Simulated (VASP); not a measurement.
**Shielding tensors and field gradients of Na2Te**

Wanted: the shieldings and field gradients at the nuclei of Na2Te. The cell is of the fluorite type, one of the forms listed for this formula. The start is a cell from a database of measured crystal structures.

Calculated with VASP 6.6.1; LDA; plane waves and PAW (Te, Na_pv), in the first sound run; inputs show where later runs differ.

Report form: the programs' logs are mostly left out.

The database entry behind the starting cell differs from later determinations by our own check (0.1 to 0.3 % short, probably kX units), so it need not match the best structure at ambient conditions.

## 1. Set-up

Symmetry: Fm-3m, No. 225, cubic system. The conventional cell has a = 7.314 Å, b = 7.314 Å, c = 7.314 Å, α = 90.00°, β = 90.00°, γ = 90.00°. Te has 8 Na at 3.17 Å nearest. Nearest to Na lie 4 Te at 3.17 Å. Farther neighbours and most contacts between anions are not listed.

As a file:

```
Te Na
1.0
     0.00000    3.65700    3.65700
     3.65700    0.00000    3.65700
     3.65700    3.65700    0.00000
Te Na
1 2
Direct
  0.00000 0.00000 0.00000
  0.75000 0.75000 0.75000
  0.25000 0.25000 0.25000
```

## 2. Ground state

Linear response needs an insulator, so the gap is checked first.

INCAR reads:

```
SYSTEM = Na2Te
PREC = Accurate
ENCUT = 400
EDIFF = 1E-07
NELM = 100
ISMEAR = 0
SIGMA = 0.01
LREAL = .FALSE.
ALGO = Normal
GGA = CA
NBANDS = 16
LORBIT = 11
LWAVE = .FALSE.
LCHARG = .FALSE.
KPAR = 2
```

POSCAR reads:

```
Na2Te
1.0
    0.0000000000      3.6570000000      3.6570000000
    3.6570000000      0.0000000000      3.6570000000
    3.6570000000      3.6570000000      0.0000000000
Te Na
1 2
Direct
    0.0000000000      0.0000000000      0.0000000000
    0.7500000000      0.7500000000      0.7500000000
    0.2500000000      0.2500000000      0.2500000000
```

KPOINTS reads:

```
Automatic mesh
0
Gamma
5 5 5
0 0 0
```

Potentials, in the order of the species: Te and Na_pv (PBE family, release 64).

Command:

```console
mpirun -np 2 vasp_std
```

Run time: 6.4 s. Hardware: 2 MPI ranks of Intel Xeon Platinum 8375C at 2.90GHz (Ice Lake), shared host; peak memory 0.3 GiB.

The gap is read on the k-mesh alone, so it is an upper bound where the band edges lie off the mesh. The PAW data sets were made with PBE, though LDA sets exist; this is a small mismatch.

Numbers from this step:

```
free energy (TOTEN)            : -9.493 eV
Fermi energy                   : 0.5506 eV
pressure                       : -1.650 GPa
gap on the k-mesh              : 1.849 eV
least direct gap on the k-mesh : 1.849 eV
```

The cell has a gap of 1.85 eV on this mesh. Spin-orbit coupling is left out, which can shift or reorder these edges.

## 3. Shielding tensors

This step: chemical shifts by linear response (GIPAW), LDA; plane waves and PAW (Te, Na_pv) (VASP 6.6.1).

LCHIMAG computes the induced currents by linear response. It needs tightly converged orbitals and a cutoff well above the default; LEFG adds the field gradients at no cost.

INCAR reads:

```
SYSTEM = Na2Te
PREC = Accurate
ENCUT = 370
EDIFF = 1E-09
NELM = 100
ISMEAR = 0
SIGMA = 0.01
LREAL = .FALSE.
ALGO = Normal
GGA = CA
NBANDS = 16
LWAVE = .FALSE.
LCHARG = .FALSE.
KPAR = 2
LCHIMAG = .TRUE.
LEFG = .TRUE.
DQ = 0.001
ICHIBARE = 1
LNMR_SYM_RED = .TRUE.
```

POSCAR is that of step 2.

KPOINTS reads:

```
Automatic mesh
0
Gamma
10 10 10
0 0 0
```

PAW data sets: Te and Na_pv (LDA family, release 64).

Command:

```console
mpirun -np 2 vasp_std
```

It took 7.1 min on 2 MPI ranks; peak memory 0.67 GiB.

Spin-orbit coupling is left out, which changes shieldings on and beside heavy atoms by much.

Numbers from this step:

```yaml
free_energy_toten: -9.451 eV
fermi_energy: 0.5675 eV
pressure: -1.699 GPa
```

Valence and core; the G = 0 term is that of a spherical sample. NMR shielding, by row:

```
atom  isotropic shielding (ppm)  span (ppm)  skew  isotropic shielding without the G = 0 term (ppm)
 Te1                       4292           0     -                                              4282
 Na2                      496.8           0     -                                             487.5
 Na3                      496.8           0     -                                             487.5
```

Electric field gradients, by row:

```
atom  Vxx (V/Å²)  Vyy (V/Å²)  Vzz (V/Å²)  asymmetry
 Te1           0           0      -0.001          -
 Na2      -0.002      -0.002       0.004          -
 Na3      -0.002      -0.002       0.004          -
```

## 4. Summary of results

```
Te, isotropic shielding : 4291.7 ppm
Na, isotropic shielding : 496.8 ppm
```

At LDA the isotropic shieldings are Te 4291.7 ppm; Na 496.8 ppm. In the first run all tensors are isotropic to 0.5 ppm, as the cubic site symmetry asks. In the undistorted cell the field gradients vanish by symmetry; what its table shows is numerical noise. Shifts were not obtained, since a shift is the shielding of a reference compound, computed alike, less these values. The G = 0 term is the part set by the sample's shape, taken here for a sphere. Spin-orbit effects on the shifts of and near heavy atoms are left out. No finer mesh was run. The cell is of the fluorite type, one of the forms listed for this formula.

[Lines on the potential files, build, host, timing and source positions are cut from VASP's logs without a mark.]

[Logs are printed without paths, hosts, clocks, repeated set-up lines and the standing remarks that a program may print on its own settings, such as how far it seeks lower states.]

[Hosts, paths, dates, database ids (printed as entryN), source tags and the programs' standing remarks are cut or masked in the printed files.]
